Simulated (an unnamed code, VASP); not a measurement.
## NaCl: VASP beside the unnamed code

One calculation is typed for both programs; each brings its own data sets and cutoff. How far apart do they land? The cell comes out of the VASP series on this material, whose earlier steps may have relaxed, scaled or displaced it; both programs get it as it stands.

Program: the unnamed code. Level of theory: plane waves, with VASP 6.6.1 beside it; single point at PBEsol, single point at PBEsol, spin-orbit coupling and band structure at PBEsol. Results are calculated unless marked as measured.

## (1) Starting point

The structure is cubic, space group Pm-3m (No. 221). The conventional cell has a = 3.502 Å, b = 3.502 Å, c = 3.502 Å, α = 90.00°, β = 90.00°, γ = 90.00°. Nearest to Na lie 8 Cl at 3.03 Å. Cl has 8 Na at 3.03 Å nearest. Farther neighbours and most contacts between anions are not listed.

## (2) the unnamed code: single point, PBEsol

The unnamed code runs on its default PAW (the set named soft_2) files.

A single point gives forces, pressure and levels at one fixed geometry, so differences don't come from the geometry; what else differs is listed under the comparison.

File input.yaml:

```yaml
crystal:
  lattice:
    - [3.50219, 0.0, 0.0]
    - [0.0, 3.50219, 0.0]
    - [0.0, 0.0, 3.50219]
  atoms:
    - { symbol: Na, position: [0.0, 0.0, 0.0] }
    - { symbol: Cl, position: [0.5, 0.5, 0.5] }
hamiltonian:
  xc: pbesol
  pseudopotentials: { kind: paw }
kpoints:
  mp_grid: { grid: [8, 8, 8] }
scf:
  occupations: { method: gaussian, width: 0.02 }
  n_extra_bands: 4
output:
  forces: true
  stress: true
  eigenvalues: true
```

Command:

```
> dft run input.yaml --threads 2 --pin off --max-ram 4608MiB --backend cpu --events-out ev --progress --plain --runs-dir out
```

Numbers of over 12 decimals in the logs are rounded to 6 here.

What it wrote:

```text
scf.n_extra_bands = 4 over 8 filled bands (N_el = 16.0): the run solves 12 bands
Engine: dft, aarch64-unknown-linux-gnu
Pseudopotentials: kind: paw
Pseudopotential: Na, paw, valence charge 9, recommended cutoff 420 eV (normal), Na.paw
Pseudopotential: Cl, paw, valence charge 7, recommended cutoff 420 eV (normal), Cl.paw
Functional definition: PBEsol
  exchange = pbesol_x
  correlation = pbesol_c
Crystal: 2 atoms, lattice volume = 42.956 Å³
Basis set: ecut = 420 eV, 847 PW (Γ), exchange–correlation on 48×48×48 points (8 copies of the dense FFT grid, shifted against one another)
Bands: 12, of which v1, the nominal top of the filled ones, is band 8 counted from 1 (7 counted from 0)
Symmetry: 48 space group operations
Space group: Pm-3m (ITA 221), of the structure as read, at distance tolerance 3.5e-5 Å
k-points: 35 of 512
Non-local potential: Na, projectors of the file, l = 0: 3, l = 1: 2, l = 2: 1
Non-local potential: Cl, projectors of the file, l = 0: 2, l = 1: 2, l = 2: 2
PAW form: soft (Blöchl's): semilocal exchange-correlation on the pseudo side does not see the compensation charge
PAW frozen core: Na, regenerated for the run's functional, and the local potential with it (the file was generated under x = pbe(κ = 0.804, μ = 0.219515), c = pbe(β = 0.066725))
PAW frozen core: Cl, regenerated for the run's functional, and the local potential with it (the file was generated under x = pbe(κ = 0.804, μ = 0.219515), c = pbe(β = 0.066725))
PAW one-centre angular grid: Na, 110 points (default); XC on 64 Gauss nodes
PAW one-centre angular grid: Cl, 110 points (default); XC on 64 Gauss nodes
Initial density: superposition of atomic densities (neutral atoms: chi_scale 0, normalization atom), corrected by the library's trained network
Initial wavefunctions: pseudopotential atomic-orbital guess
Functional: x = pbesol(κ = 0.804, μ = 0.123457), c = pbesol(β = 0.046)
SCF iter   1: F=—  HF=-2540.012663 eV  |F-HF|=—  |Δ(HF+E_count)|=         —  Δρ=3.17e-3  dr2=4.91e-3  ethr=1.77e-3  ⟨swp⟩=6.0  Hψ=2489  notcnv=0
preconditioner: auto → none  [insulator: Δε(μ)=3.755 eV  Ē_g=13.229 eV  σ=0.020 eV  W_gap=1.00  n_scr=6 (ndim 8)  ℏωp=16.0 eV  f_vac=0.013  D(μ)=0.00/eV (n_scr^D=0)  ε∞_Penn≈2.5]
SCF iter   2: F=—  HF=-2540.009529 eV  |F-HF|=—  |Δ(HF+E_count)|=   3.13e-3  Δρ=1.30e-3  dr2=9.07e-4  ethr=3.07e-5  ⟨swp⟩=2.4  Hψ=992  notcnv=0
SCF iter   3: F=—  HF=-2540.009422 eV  |F-HF|=—  |Δ(HF+E_count)|=   1.07e-4  Δρ=7.65e-4  dr2=3.44e-4  ethr=5.67e-6  ⟨swp⟩=2.0  Hψ=700  notcnv=0
SCF iter   4: F=—  HF=-2540.009298 eV  |F-HF|=—  |Δ(HF+E_count)|=   1.24e-4  Δρ=1.30e-4  dr2=5.40e-6  ethr=2.15e-6  ⟨swp⟩=2.0  Hψ=522  notcnv=0
SCF iter   5: F=—  HF=-2540.009269 eV  |F-HF|=—  |Δ(HF+E_count)|=   2.88e-5  Δρ=5.46e-5  dr2=2.11e-6  ethr=3.37e-8  ⟨swp⟩=2.1  Hψ=566  notcnv=0
SCF iter   6: F=—  HF=-2540.009268 eV  |F-HF|=—  |Δ(HF+E_count)|=   5.10e-7  Δρ=1.93e-5  dr2=2.53e-7  ethr=1.32e-8  ⟨swp⟩=2.0  Hψ=498  notcnv=0
SCF iter   7: F=-2540.009268 eV  HF=-2540.009268 eV  |F-HF|=5.60e-9  |Δ(HF+E_count)|=   6.22e-8  Δρ=3.97e-6  dr2=1.00e-8  ethr=6.25e-10  ⟨swp⟩=4.0  Hψ=1225  notcnv=0
SCF 1 converged in 7 iterations: F = -2540.009268 eV  dr2 = 1.00e-8
  greatest PAW one-centre occupation: 0.999 electrons in one spin orbital (limit 2), on the Na atom at site 0 (counted from 0), in its partial waves of l = 0
SCF converged after 7 iterations
Free energy (F): -2540.009268 eV
Harris-Foulkes:  -2540.009268 eV  (|F-HF|=5.60e-9)
Internal energy: -2540.009268 eV  (E = F + TS)
E sigma→0 (E₀):  -2540.009268 eV
Fermi energy:    4.205691 eV
--- Per-component energies (eV) ---
  E_band       = -228.633706
  E_kinetic    = 282.130709
  E_local      = -1474.194048  (includes V_loc(G=0)·N_el)
  E_nonlocal   = 144.649827
  E_hartree    = 513.414973
  E_xc         = -144.854795
  E_vxc        = -171.666682  (∫ρ·V_xc dr)
  E_paw        = -895.281158  (= ΣΔE_a)
  E_vpaw       = -36.383944  (= ΣTr[D̂ρ^β])
  E_aug_tail   = 0.000071  (compensation charges beyond the density's cutoff)
  E_ewald      = -966.007972
  E_core_change = 0.133126  (= ΣΔE_core)
  E_smearing   = -0.000000  (= −TS)
  E_closure    = 0.000000  (closes the sum)
  Σ components = -2540.009268   (vs F -2540.009268, Δ=0.00e0)
--- Forces (eV/Å), atoms counted from 1 ---
  atom   1  Na    -0.00000000     0.00000000     0.00000000
  atom   2  Cl     0.00000000    -0.00000000     0.00000000
  max |Σ_I F_I| component: 6.17e-30 eV/Å
--- Stress (GPa, compression-positive) ---
       -1.224327      -0.000000       0.000000
       -0.000000      -1.224327       0.000000
        0.000000       0.000000      -1.224327
  P = ⅓ Tr σ = -1.2243 GPa (-12.243 kbar)
--- Band table (eV; the first three rows and the last of 35) ---
  k-point 0: bands = [... 4 lower, -11.0826, 1.7858, 1.7858, 1.7858, 6.1254, 10.6326, 10.6326, 17.7827]
  k-point 1: bands = [... 4 lower, -11.0329, 1.2812, 1.8192, 1.8192, 6.5791, 10.8022, 10.9711, 16.3808]
  k-point 2: bands = [... 4 lower, -10.9084, 0.3318, 1.9020, 1.9020, 7.4837, 11.2960, 11.4846, 15.0918]
  k-point 34: bands = [... 4 lower, -10.1728, 0.4072, 0.4072, 0.4072, 9.2200, 9.2200, 9.2200, 13.9703]
```

Run time: 1.1 s. Hardware: 2 threads of Arm Neoverse N1, shared host; peak memory 0.26 GiB; 1.9 s of CPU time.

The run ends at a pressure of -1.22 GPa.

## (3) VASP: single point, PBEsol

The same cell, functional, mesh and smearing now go to VASP, with its own data sets and cutoff.

Lines of VASP's logs that name or quote its potential files are left out.

File INCAR:

```
SYSTEM = NaCl
PREC = Accurate
ENCUT = 400
EDIFF = 1E-08
NELM = 100
ISMEAR = 0
SIGMA = 0.02
LREAL = .FALSE.
ALGO = Normal
GGA = PS
NBANDS = 13
LORBIT = 11
LWAVE = .FALSE.
LCHARG = .FALSE.
KPAR = 4
```

File POSCAR:

```
NaCl
1.0
    3.5021900000      0.0000000000      0.0000000000
    0.0000000000      3.5021900000      0.0000000000
    0.0000000000      0.0000000000      3.5021900000
Na Cl
1 1
Direct
    0.0000000000      0.0000000000      0.0000000000
    0.5000000000      0.5000000000      0.5000000000
```

File KPOINTS:

```
Automatic mesh
0
Gamma
8 8 8
0 0 0
```

File KPOINTS_OPT:

```
points round the band edges
26
Reciprocal
  0.5000000000   0.5000000000   0.0000000000 1
  0.0000000000   0.0000000000   0.0000000000 1
  0.4955408732   0.5000000000   0.0000000000 1
  0.5044591268   0.5000000000   0.0000000000 1
  0.5000000000   0.4955408732   0.0000000000 1
  0.5000000000   0.5044591268   0.0000000000 1
  0.5000000000   0.5000000000  -0.0044591268 1
  0.5000000000   0.5000000000   0.0044591268 1
  0.4832782745   0.5000000000   0.0000000000 1
  0.5167217255   0.5000000000   0.0000000000 1
  0.5000000000   0.4832782745   0.0000000000 1
  0.5000000000   0.5167217255   0.0000000000 1
  0.5000000000   0.5000000000  -0.0167217255 1
  0.5000000000   0.5000000000   0.0167217255 1
 -0.0044591268   0.0000000000   0.0000000000 1
  0.0044591268   0.0000000000   0.0000000000 1
  0.0000000000  -0.0044591268   0.0000000000 1
  0.0000000000   0.0044591268   0.0000000000 1
  0.0000000000   0.0000000000  -0.0044591268 1
  0.0000000000   0.0000000000   0.0044591268 1
 -0.0167217255   0.0000000000   0.0000000000 1
  0.0167217255   0.0000000000   0.0000000000 1
  0.0000000000  -0.0167217255   0.0000000000 1
  0.0000000000   0.0167217255   0.0000000000 1
  0.0000000000   0.0000000000  -0.0167217255 1
  0.0000000000   0.0000000000   0.0167217255 1
```

Potentials, in the order of the species: Na_pv and Cl (PBE family, release 64).

Command:

```
> mpirun -np 4 vasp_std
```

What it wrote:

```text
[banner, memory and clock lines left out]
running    4 mpi-ranks, on    1 nodes
 distrk:  each k-point on    1 cores,    4 groups
 distr:  one band on    1 cores,    1 groups

 POSCAR found type information on POSCAR NaCl
 POSCAR found :  2 types and       2 ions
|                                                                             |
|               ----> ADVICE to this user running VASP <----                  |
|                                                                             |
|     You enforced a specific xc type in the INCAR file but a different       |
|     [... a line on the potential file left out ...]
|     I HOPE YOU KNOW WHAT YOU ARE DOING!                                     |
|                                                                             |

 LDA part: xc-table for (Slater+PW92), standard interpolation
 POSCAR, INCAR and KPOINTS ok, starting setup
 FFT: planning ... GRIDC
 FFT: planning ... GRID_SOFT
 FFT: planning ... GRID
 WAVECAR not read
 entering main loop
       N       E                     dE             d eps       ncg     rms          rms(c)
DAV:   1     0.849892987224E+02    0.84989E+02   -0.62759E+03   931   0.915E+02
DAV:   2    -0.684413203844E+00   -0.85674E+02   -0.78650E+02  1024   0.236E+02
DAV:   3    -0.683900285551E+01   -0.61546E+01   -0.61188E+01  1155   0.644E+01
DAV:   4    -0.693562467707E+01   -0.96622E-01   -0.96578E-01  1005   0.893E+00
DAV:   5    -0.693780274740E+01   -0.21781E-02   -0.21780E-02  1151   0.130E+00    0.212E+00
DAV:   6    -0.674989123242E+01    0.18791E+00   -0.26777E-01  1146   0.386E+00    0.143E+00
DAV:   7    -0.672409816898E+01    0.25793E-01   -0.75217E-02  1235   0.193E+00    0.950E-01
DAV:   8    -0.672307560394E+01    0.10226E-02   -0.87467E-03   955   0.934E-01    0.348E-01
DAV:   9    -0.672289823942E+01    0.17736E-03   -0.37437E-04  1085   0.150E-01    0.187E-01
DAV:  10    -0.672292155666E+01   -0.23317E-04   -0.21659E-04  1005   0.906E-02    0.226E-02
DAV:  11    -0.672291857267E+01    0.29840E-05   -0.11951E-05  1065   0.268E-02    0.594E-03
DAV:  12    -0.672291864332E+01   -0.70652E-07   -0.90919E-07  1020   0.678E-03    0.507E-03
DAV:  13    -0.672291883101E+01   -0.18769E-06   -0.68062E-08  1070   0.176E-03    0.166E-04
DAV:  14    -0.672291881920E+01    0.11805E-07   -0.22326E-09   625   0.615E-04    0.561E-05
DAV:  15    -0.672291881853E+01    0.67462E-09   -0.17243E-10   555   0.146E-04
   1 F= -.67229188E+01 E0= -.67229188E+01  d E =-.111850E-16
 Start KPOINTS_OPT (optional k-point list driver)
k-point batch [1-26\26]
       N       E                     dE             ncg
DAV:   1    -0.167042385446E+04   -0.83758E+04      692
DAV:   2    -0.375248715658E+04   -0.20821E+04      731
DAV:   3    -0.391525716632E+04   -0.16277E+03      831
DAV:   4    -0.391767778571E+04   -0.24206E+01      741
DAV:   5    -0.391773278747E+04   -0.55002E-01      831
DAV:   6    -0.391773477087E+04   -0.19834E-02      764
DAV:   7    -0.391773485630E+04   -0.85428E-04      865
DAV:   8    -0.391773485981E+04   -0.35126E-05      776
DAV:   9    -0.391773485997E+04   -0.16124E-06      772
DAV:  10    -0.391773485998E+04   -0.82505E-08      509
```

OUTCAR, selected parts (step 3):

```text
ion  position               nearest neighbor table
   1  0.000  0.000  0.000-
   2  0.500  0.500  0.500-

  LATTYP: Found a simple cubic cell.
 ALAT       =     3.5021900000

 Subroutine GETGRP returns: Found 48 space group operations
 (whereof 48 operations were pure point group operations)

The static configuration has the point symmetry O_h .

 Found     35 irreducible k-points:

   k-points           NKPTS =     35   k-points in BZ     NKDIM =     35   number of bands    NBANDS=     13

   dimension x,y,z NGX =    24 NGY =   24 NGZ =   24
   dimension x,y,z NGXF=    48 NGYF=   48 NGZF=   48

   ENCUT  =  400.0 eV  29.40 Ry    5.42 a.u.   5.71  5.71  5.71*2*pi/ulx,y,z

   NELECT =      14.0000    total number of electrons

 k-points in reciprocal lattice and weights: Automatic mesh
   0.00000000  0.00000000  0.00000000       0.002
   0.12500000  0.00000000  0.00000000       0.012
   0.25000000  0.00000000  0.00000000       0.012
   0.37500000  0.00000000  0.00000000       0.012
   0.50000000  0.00000000  0.00000000       0.006
   0.12500000  0.12500000  0.00000000       0.023
   0.25000000  0.12500000  0.00000000       0.047
   0.37500000  0.12500000  0.00000000       0.047
   0.50000000  0.12500000  0.00000000       0.023
[...]
0.50000000  0.50000000  0.37500000       0.012
   0.50000000  0.50000000  0.50000000       0.002

 average (electrostatic) potential at core
       1 -47.2064       2 -93.1121

 E-fermi :   0.4802

 k-point     1 :       0.0000    0.0000    0.0000
  band No.  band energies     occupation
    ...
      3     -21.5097      2.00000
      4     -13.0001      2.00000
      5      -0.1286      2.00000
      6      -0.1286      2.00000
      7      -0.1286      2.00000
      8       4.2060      0.00000
      9       8.7802      0.00000
     10       8.7802      0.00000
     11      15.9540      0.00000
     12      15.9540      0.00000
    ...

 k-point     2 :       0.1250    0.0000    0.0000
  band No.  band energies     occupation
    ...
      3     -21.5094      2.00000
      4     -12.9501      2.00000
      5      -0.6344      2.00000
      6      -0.0952      2.00000
      7      -0.0952      2.00000
      8       4.6606      0.00000
      9       8.9526      0.00000
     10       9.1167      0.00000
     11      14.6473      0.00000
     12      14.6473      0.00000
    ...

 k-point     3 :       0.2500    0.0000    0.0000
  band No.  band energies     occupation
    ...
      3     -21.5083      2.00000
      4     -12.8247      2.00000
      5      -1.5857      2.00000
      6      -0.0124      2.00000
      7      -0.0124      2.00000
      8       5.5676      0.00000
      9       9.4561      0.00000
     10       9.6102      0.00000
     11      13.3353      0.00000
     12      13.3353      0.00000
    ...

  Total       -0.3762892     -0.3762892     -0.3762892     -0.0000000     -0.0000000      0.0000000
  in kB      -14.0350261    -14.0350261    -14.0350261     -0.0000000     -0.0000000      0.0000000
  external PRESSURE =     -14.0350261 kB  Pullay stress =       0.0000000 kB

  energy-cutoff  :      400.00
  volume of cell :       42.96
      direct lattice vectors                 reciprocal lattice vectors
     3.502190000  0.000000000  0.000000000     0.285535622  0.000000000  0.000000000
     0.000000000  3.502190000  0.000000000     0.000000000  0.285535622  0.000000000
     0.000000000  0.000000000  3.502190000     0.000000000  0.000000000  0.285535622

 POSITION                                       TOTAL-FORCE (eV/Angst)
 -----------------------------------------------------------------------------------
      0.00000      0.00000      0.00000         0.000000      0.000000      0.000000
      1.75110      1.75110      1.75110         0.000000      0.000000      0.000000
 -----------------------------------------------------------------------------------
    total drift:                                0.000000     -0.000000     -0.000000

  FREE ENERGIE OF THE ION-ELECTRON SYSTEM (eV)
  ---------------------------------------------------
  free  energy   TOTEN  =        -6.7229188185 eV

  energy  without entropy=       -6.7229188185  energy(sigma->0) =       -6.72291882

 total charge
# of ion       s       p       d       tot
------------------------------------------
    1        0.034   5.972   0.000   6.006
    2        1.582   3.529   0.000   5.111
--------------------------------------------------
tot          1.617   9.500   0.000  11.117

[... 3 further parts left out ...]
```

The run ends at a pressure of -1.40 GPa.

## (4) Side by side

Known differences besides the PAW data sets themselves: the data sets hold 16 valence electrons in the unnamed code (default PAW (the set named soft_2) files) and 14 in VASP; the cutoff is 420 eV in the unnamed code and 400 eV in VASP; the unnamed code makes its cores anew for this functional, VASP keeps those of its PBE data sets; VASP leaves aspherical gradient terms in its spheres out (LASPH is not set), the unnamed code keeps them. Total energies have different zeros and are not compared.

Both answers:

```tsv
quantity	unnamed code	VASP	difference
pressure (GPa)	-1.22	-1.40	+0.18
gap on the k mesh (eV)	3.840	3.834	+0.005
```

## (5) VASP: single point, PBEsol, spin-orbit coupling

With cell and atoms fixed, the geometry can't cause a difference; cores, projectors, grids and the points listed under the comparison can.

Edit INCAR of step 3 so:

```diff
@@ -10,3 +10,8 @@
 GGA = PS
-NBANDS = 13
+LNONCOLLINEAR = .TRUE.
+MAGMOM = 0 0 0 0 0 0
+NBANDS = 26
+GGA_COMPAT = .FALSE.
+LASPH = .TRUE.
+LSORBIT = .TRUE.
 LORBIT = 11
```

POSCAR is that of step 3.

KPOINTS is that of step 3.

KPOINTS_OPT is that of step 3.

Command:

```
> mpirun -np 4 vasp_ncl
```

What it wrote:

```text
[banner, memory and clock lines left out]
running    4 mpi-ranks, on    1 nodes
[...]
[... a notice as in an earlier step ...]

 LDA part: xc-table for (Slater+PW92), standard interpolation
 POSCAR, INCAR and KPOINTS ok, starting setup
[...]
entering main loop
       N       E                     dE             d eps       ncg     rms          rms(c)
DAV:   1     0.118858607490E+03    0.11886E+03   -0.58152E+03  1892   0.934E+02
DAV:   2     0.503121392813E+01   -0.11383E+03   -0.10532E+03  1942   0.281E+02
DAV:   3    -0.664442182248E+01   -0.11676E+02   -0.11539E+02  2246   0.948E+01
DAV:   4    -0.693248532341E+01   -0.28806E+00   -0.28748E+00  2088   0.161E+01
[...]
DAV:  18    -0.672475524094E+01   -0.37734E-07   -0.40889E-08  2208   0.225E-03    0.119E-03
DAV:  19    -0.672475521892E+01    0.22028E-07   -0.38964E-09  1040   0.751E-04    0.155E-04
DAV:  20    -0.672475521377E+01    0.51496E-08   -0.86010E-10  1018   0.283E-04
   1 F= -.67247552E+01 E0= -.67247552E+01  d E =-.248650E-11  mag=     0.0000    -0.0000     0.0000
 Start KPOINTS_OPT (optional k-point list driver)
k-point batch [1-26\26]
       N       E                     dE             ncg
DAV:   1    -0.939759846858E+03   -0.69615E+04     1408
DAV:   2    -0.379676504532E+04   -0.28570E+04     1468
DAV:   3    -0.409201452880E+04   -0.29525E+03     1582
DAV:   4    -0.409885640751E+04   -0.68419E+01     1472
[...]
DAV:   9    -0.409902101959E+04   -0.83258E-06     1710
DAV:  10    -0.409902101962E+04   -0.29833E-07     1482
DAV:  11    -0.409902101962E+04   -0.31387E-08     1066
```

OUTCAR, selected parts (step 5):

```text
  Total       -0.3755991     -0.3755991     -0.3755991     -0.0000000      0.0000000     -0.0000000
  in kB      -14.0092858    -14.0092858    -14.0092858     -0.0000000      0.0000000     -0.0000000
  external PRESSURE =     -14.0092858 kB  Pullay stress =       0.0000000 kB

  FREE ENERGIE OF THE ION-ELECTRON SYSTEM (eV)
  ---------------------------------------------------
  free  energy   TOTEN  =        -6.7247552138 eV

  energy  without entropy=       -6.7247552138  energy(sigma->0) =       -6.72475521

 magnetization (x)
# of ion       s       p       d       tot
------------------------------------------
    1        0.000   0.000   0.000   0.000
    2        0.000   0.000   0.000   0.000
--------------------------------------------------
tot          0.000   0.000   0.000   0.000

 magnetization (y)
# of ion       s       p       d       tot
------------------------------------------
    1       -0.000   0.000   0.000  -0.000
    2       -0.000   0.000   0.000  -0.000
--------------------------------------------------
tot         -0.000   0.000   0.000  -0.000

 magnetization (z)
# of ion       s       p       d       tot
------------------------------------------
    1       -0.000   0.000   0.000   0.000
    2        0.000   0.000   0.000   0.000
--------------------------------------------------
tot         -0.000   0.000   0.000   0.000

[... 2 parts as in an earlier step ...]

[... 2 further parts left out ...]
[key lines of the parts left out:]
E-fermi :   0.4552
```

The run ends at a pressure of -1.40 GPa.

(Part 1 of 2 ends here.)

[Lines on the potential files, build, host, timing and source positions are cut from VASP's logs without a mark.]

[Logs are printed without paths, hosts, clocks, repeated set-up lines and the standing remarks that a program may print on its own settings, such as how far it seeks lower states.]

[Hosts, paths, dates, database ids (printed as entryN), source tags and the programs' standing remarks are cut or masked in the printed files.]
